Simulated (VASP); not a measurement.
# LaNiC2 (Amm2) in VASP: single point with PBEsol

Aim: the single point of LaNiC2 with PBEsol.

Program: VASP 6.6.1. These are calculated values, not measurements. Logs are shortened: lines on timing, memory, paths and dates and some standing lists are left out, and cuts for length are marked.

### 1 The crystal as given

Symmetry: Amm2, No. 38, orthorhombic system. The conventional cell has a = 3.958 Å, b = 4.562 Å, c = 6.200 Å, α = 90.00°, β = 90.00°, γ = 90.00°. La (site symmetry mm2) is surrounded by 8 C at 2.80 to 2.83 Å and 6 Ni at 3.10 to 3.12 Å. Ni (site symmetry mm2) is surrounded by 4 C at 1.98 to 2.04 Å. C (site symmetry m) has 1 C at 1.37 Å as nearest neighbours.

The cell is a database's computed one.

### 2 Single point, PBEsol

INCAR reads:

```
  PREC = Accurate
  ENCUT = 520
  EDIFF = 1E-6
  ISMEAR = 0
  SIGMA = 0.1
  LREAL = False
  LASPH = True
  NELM = 80
  ALGO = Normal
  ISIF = 2
  LWAVE = False
  LCHARG = False
  GGA = PS
  NBANDS = 22
```

KPOINTS reads:

```
Automatic mesh
0
Gamma
  4 6 6
```

POSCAR reads:

```
LaNiC2
1.0
    3.9578000000      0.0000000000      0.0000000000
    0.0000000000      2.2808000000      3.1000500000
    0.0000000000     -2.2808000000      3.1000500000
La Ni C
1 1 2
Direct
    0.0000000000      0.0005396900      0.0005396900
    0.5000000000      0.6115784400      0.6115784400
    0.5000000000      0.4510784200      0.1518024500
    0.5000000000      0.1518024500      0.4510784200
```

Potentials or basis: VASP PAW PBE potentials, release 64 (La, Ni, C).

Started as:

```sh
cat potpaw_PBE.64/La/POTCAR potpaw_PBE.64/Ni/POTCAR potpaw_PBE.64/C/POTCAR > POTCAR
mpirun -np 1 vasp_std > vasp.out
```

OUTCAR:

```text
PREC = Accurate
   ENCUT = 520
   EDIFF = 1E-6
   ISMEAR = 0
   LREAL = False
   LASPH = True
   NELM = 80
   ISIF = 2
   GGA = PS

 ion  position               nearest neighbor table
   1  0.000  0.001  0.001-   3 2.80   4 2.80   3 2.80   4 2.80   4 2.83   3 2.83   4 2.83   3 2.83
                             2 3.10   2 3.10   2 3.10   2 3.10   2 3.12   2 3.12
   2  0.500  0.612  0.612-   4 1.98   3 1.98   3 2.04   4 2.04   1 3.10   1 3.10   1 3.10   1 3.10
                             1 3.12   1 3.12
   3  0.500  0.451  0.152-   4 1.37   2 1.98   2 2.04   1 2.80   1 2.80   1 2.83   1 2.83
   4  0.500  0.152  0.451-   3 1.37   2 1.98   2 2.04   1 2.80   1 2.80   1 2.83   1 2.83

  LATTYP: Found a base centered orthorhombic cell.
 ALAT       =     4.5616000000
 B/A-ratio  =     1.3591941424
 C/A-ratio  =     0.8676341635

  Lattice vectors:

 A1 = (   0.0000000000,   2.2808000000,  -3.1000500000)
 A2 = (   0.0000000000,   2.2808000000,   3.1000500000)
 A3 = (   3.9578000000,   0.0000000000,   0.0000000000)

Analysis of symmetry for initial positions (statically):
=====================================================================
 Subroutine PRICEL returns:
 Original cell was already a primitive cell.

 Routine SETGRP: Setting up the symmetry group for a
 base centered orthorhombic supercell.

 Subroutine GETGRP returns: Found  4 space group operations
 (whereof  4 operations were pure point group operations)
 out of a pool of  8 trial point group operations.

The static configuration has the point symmetry C_2v.

Analysis of symmetry for dynamics (positions and initial velocities):
=====================================================================
 Subroutine PRICEL returns:
 Original cell was already a primitive cell.

 Routine SETGRP: Setting up the symmetry group for a
 base centered orthorhombic supercell.

 Subroutine GETGRP returns: Found  4 space group operations
 (whereof  4 operations were pure point group operations)
 out of a pool of  8 trial point group operations.

The dynamic configuration has the point symmetry C_2v.

 Subroutine INISYM returns: Found  4 space group operations
 (whereof  4 operations are pure point group operations),
 and found     1 'primitive' translations

----------------------------------------------------------------------------------------

                                     Primitive cell

  volume of cell :      55.9680

  direct lattice vectors                    reciprocal lattice vectors
     3.957800000  0.000000000  0.000000000     0.252665622  0.000000000  0.000000000
     0.000000000  2.280800000  3.100050000     0.000000000  0.219221326  0.161287721
     0.000000000 -2.280800000  3.100050000     0.000000000 -0.219221326  0.161287721

  length of vectors
     3.957800000  3.848682715  3.848682715     0.252665622  0.272161200  0.272161200

  position of ions in fractional coordinates (direct lattice)
     0.000000000  0.000539690  0.000539690
     0.500000000  0.611578440  0.611578440
     0.500000000  0.451078420  0.151802450
     0.500000000  0.151802450  0.451078420

  ion indices of the primitive-cell ions
   primitive index   ion index
                 1           1
                 2           2
                 3           3
                 4           4

----------------------------------------------------------------------------------------

 KPOINTS: Automatic mesh

Automatic generation of k-mesh.
 Grid dimensions read from file:
 generate k-points for:    4    6    6

 Generating k-lattice:

  Cartesian coordinates                     Fractional coordinates (reciprocal lattice)
     0.063166406  0.000000000  0.000000000     0.250000000  0.000000000  0.000000000
     0.000000000  0.036536888  0.026881287     0.000000000  0.166666667  0.000000000
     0.000000000 -0.036536888  0.026881287     0.000000000  0.000000000  0.166666667

  Length of vectors
     0.063166406  0.045360200  0.045360200

  Shift w.r.t. Gamma in fractional coordinates (k-lattice)
     0.000000000  0.000000000  0.000000000

 Subroutine IBZKPT returns following result:
 ===========================================

 Found     39 irreducible k-points:

 Following reciprocal coordinates:
            Coordinates               Weight
  0.000000  0.000000  0.000000      1.000000
  0.250000  0.000000  0.000000      2.000000
  0.500000  0.000000  0.000000      1.000000
  0.000000  0.166667 -0.000000      4.000000
  0.250000  0.166667 -0.000000      8.000000
  0.500000  0.166667 -0.000000      4.000000
[... 16 lines left out ...]
  0.250000 -0.333333  0.166667      8.000000
  0.500000 -0.333333  0.166667      4.000000
 [... further k-points ...]
   k-points           NKPTS =     39   k-points in BZ     NKDIM =     39   number of bands    NBANDS=     22
   number of dos      NEDOS =    301   number of ions     NIONS =      4
   total plane-waves  NPLWV =  27000
   dimension x,y,z NGX =    30 NGY =   30 NGZ =   30
   dimension x,y,z NGXF=    60 NGYF=   60 NGZF=   60
   ions per type =               1   1   2
   NGX,Y,Z   is equivalent  to a cutoff of  12.60, 12.96, 12.96 a.u.
   NGXF,Y,Z  is equivalent  to a cutoff of  25.20, 25.92, 25.92 a.u.
 SYSTEM =  unknown system
   PREC   = accura    normal or accurate (medium, high low for compatibility)
   ISTART =      0    job   : 0-new  1-cont  2-samecut
   ICHARG =      2    charge: 1-file 2-atom 10-const
   ISPIN  =      1    spin polarized calculation?
   LNONCOLLINEAR =      F non collinear calculations
   LSORBIT =      F    spin-orbit coupling
   LASPH  =      T    aspherical Exc in radial PAW
   ENCUT  =  520.0 eV  38.22 Ry    6.18 a.u.   7.36  7.16  7.16*2*pi/ulx,y,z
   NELM   =     80;   NELMIN=  2; NELMDL= -5     # of ELM steps
   EDIFF  = 0.1E-05   stopping-criterion for ELM
   LREAL  =      F    real-space projection
   EDIFFG = 0.1E-04   stopping-criterion for IOM
   NSW    =      0    number of steps for IOM
   IBRION =     -1    ionic relax: 0-MD 1-quasi-New 2-CG
   NFREE  =      0    steps in history (QN), initial steepest desc. (CG)
   ISIF   =      2    stress and relaxation
   ISYM   =      2    0-nonsym 1-usesym 2-fastsym
   POTIM  = 0.5000    time-step for ionic-motion
   TEBEG  =    0.0;   TEEND  =   0.0 temperature during run
   PSTRESS=    0.0 pullay stress
   NELECT =      29.0000    total number of electrons
   NUPDOWN=      -1.0000    fix difference up-down
   EMIN   =  10.00;   EMAX   =-10.00  energy-range for DOS
   EFERMI =   0.00;   METHOD = LEGACY
   ISMEAR =     0;   SIGMA  =   0.10  broadening in eV -4-tet -1-fermi 0-gaus
   EFERMI_NEDOS =   21; number of points for ismear=-14 and -15
   IALGO  =     38    algorithm
   IMIX   =      4    mixing-type and parameters
     AMIX     =   0.40;   BMIX     =  1.00
     AMIX_MAG =   1.60;   BMIX_MAG =  1.00
  volume/ion in A,a.u.               =      13.99        94.42
  Fermi-wavevector in a.u.,A,eV,Ry     =   1.314905  2.484809 23.524121  1.728974
  Thomas-Fermi vector in A             =   2.445125
   LORBIT       =      0    0 simple, 1 ext, 2 COOP (PROOUT), +10 PAW based schemes
   GGA     = PS    functional components
   LHFCALC =     F    Hartree Fock is set to
   AEXX    =    0.0000 exact exchange contribution
   IVDW    =     0    specifies the selected vdW correction
   LEPSILON=     F    determine dielectric tensor
   LRPA    =     F    only Hartree local field effects (RPA)
 non-spin polarized calculation
 Gauss-broadening in eV      SIGMA  =   0.10
  energy-cutoff  :      520.00
  volume of cell :       55.97
 maximum number of plane-waves:      1533
 NGX is ok and might be reduce to    30
   NGX = 15   NGY = 15   NGZ = 15

 number of electron      28.9999996 magnetization

 Free energy of the ion-electron system (eV)
  ---------------------------------------------------
  ext. energy  EPLUGINS =         0.00000000
  ---------------------------------------------------
  free energy    TOTEN  =       -31.90889442 eV

  energy without entropy =      -31.89947919  energy(sigma->0) =      -31.90418680

 E-fermi :   8.9665     XC(G=0): -11.4633

 val. band max:        8.9177838482   @ k =   0.5000   0.1667   0.1667
 cond. band min:       8.9676386640   @ k =   0.2500   0.5000   0.1667
 fundamental gap:      0.0498548158
 Fermi energy:         8.9664934576

 k-point     1 :       0.0000    0.0000    0.0000
  band No.  band energies     occupation
      1     -23.4564      2.00000
      2      -7.1975      2.00000
      3      -7.1018      2.00000
      4      -7.0202      2.00000
      5      -6.1123      2.00000
      6       1.1932      2.00000
[... 14 lines left out ...]
     21      11.6623      0.00000
     22      11.7713      0.00000

 k-point     2 :       0.2500    0.0000    0.0000
  band No.  band energies     occupation
      1     -23.4307      2.00000
      2      -8.1909      2.00000
      3      -6.9757      2.00000
      4      -6.8815      2.00000
      5      -5.3019      2.00000
      6       1.2650      2.00000
[... 14 lines left out ...]
     21      11.6597      0.00000
     22      11.7681      0.00000

 k-point     3 :       0.5000    0.0000    0.0000
  band No.  band energies     occupation
      1     -23.4047      2.00000
      2      -8.7195      2.00000
      3      -6.9302      2.00000
      4      -6.7965      2.00000
      5      -4.8191      2.00000
      6       1.3369      2.00000
[... 14 lines left out ...]
     21      11.6248      0.00000
     22      11.7448      0.00000
[... 476 lines left out ...]
 k-point    23 :       0.2500   -0.3333    0.1667
  band No.  band energies     occupation
      1     -23.3685      2.00000
      2      -7.9253      2.00000
      3      -7.4942      2.00000
      4      -7.1632      2.00000
      5      -5.3247      2.00000
      6       0.6913      2.00000
[... 14 lines left out ...]
     21      11.6103      0.00000
     22      11.6950      0.00000

 k-point    24 :       0.5000   -0.3333    0.1667
  band No.  band energies     occupation
      1     -23.3457      2.00000
      2      -8.1091      2.00000
      3      -7.4545      2.00000
      4      -7.0671      2.00000
      5      -5.5587      2.00000
      6       0.6599      2.00000
[... 14 lines left out ...]
     21      11.5563      0.00000
     22      11.6014      0.00000

 [... further k-points ...]
[... 5 lines left out ...]
  --------------------------------------------------------------------------------------
  -------------------------------------------------------------------------------------
  Total       -1.2338975     -1.7363822     -2.4917186      0.0000000      0.0000000      0.0000000
  in kB      -35.3223759    -49.7068416    -71.3296066      0.0000000      0.0000000      0.0000000
  external PRESSURE =     -52.1196080 kB  Pullay stress =       0.0000000 kB

 VOLUME and BASIS-vectors are now :
 -----------------------------------------------------------------------------
  energy-cutoff  :      520.00
  volume of cell :       55.97
      direct lattice vectors                 reciprocal lattice vectors
     3.957800000  0.000000000  0.000000000     0.252665622  0.000000000  0.000000000
     0.000000000  2.280800000  3.100050000     0.000000000  0.219221326  0.161287721
     0.000000000 -2.280800000  3.100050000     0.000000000 -0.219221326  0.161287721

 POSITION                                       TOTAL-FORCE (eV/Angst)
 -----------------------------------------------------------------------------------
      0.00000      0.00000      0.00335         0.000000      0.000000     -0.070127
      1.97890      0.00000      3.79185         0.000000      0.000000      0.023498
      1.97890      0.68259      1.86896         0.000000      0.085492      0.023315
      1.97890     -0.68259      1.86896         0.000000     -0.085492      0.023315
 -----------------------------------------------------------------------------------
    total drift:                                0.000000     -0.000000     -0.000519

  FREE ENERGIE OF THE ION-ELECTRON SYSTEM (eV)
  ---------------------------------------------------
  free  energy   TOTEN  =       -31.9088944177 eV

  energy  without entropy=      -31.8994791879  energy(sigma->0) =      -31.90418680
```

Run time: 45 s. Hardware: 1 thread of Intel Xeon 6975P-C (Granite Rapids), shared host; peak memory 0.22 GiB.

Results:

```
Free energy            : -31.9089 eV
Pressure               : -5.2 GPa
Largest force          : 0.089 eV/Å
Band gap on the k mesh : none (metal or under the smearing width)
```

Forces in eV/Å, atoms in the order of the input:
```
La   0.000  0.000 -0.070
Ni   0.000  0.000  0.023
C    0.000  0.085  0.023
C    0.000 -0.085  0.023
```

Levels at points of the mesh, in eV from the Fermi level:
| k point | band 11 | band 12 | band 13 | band 14 | band 15 | band 16 | band 17 | band 18 |
| --- | --- | --- | --- | --- | --- | --- | --- | --- |
| (0.00, 0.00, 0.00) | -2.54 | -2.21 | -1.66 | -1.06 | 0.29 | 0.45 | 0.97 | 2.11 |
| (0.50, 0.00, 0.00) | -2.43 | -2.22 | -1.88 | -0.82 | -0.49 | -0.07 | 0.99 | 2.21 |
| (0.00, 0.50, 0.00) | -2.48 | -2.47 | -1.96 | -1.36 | 0.10 | 0.75 | 2.18 | 2.26 |
| (0.50, 0.50, 0.00) | -2.40 | -1.99 | -1.74 | -1.36 | -0.59 | 1.65 | 1.92 | 2.38 |
| (0.00, 0.50, 0.50) | -3.18 | -2.96 | -2.07 | -1.20 | 1.26 | 1.33 | 1.90 | 2.24 |
| (0.50, 0.50, 0.50) | -2.54 | -2.06 | -1.90 | -1.55 | -0.20 | 1.75 | 2.26 | 2.40 |

Caveat: the k mesh is coarse (spacing up to 0.40 Å⁻¹), so the values aren't converged; the PAW data sets were made with another functional, which shifts forces and pressure a little. The run has no spin-orbit coupling, so splittings on La are missing.
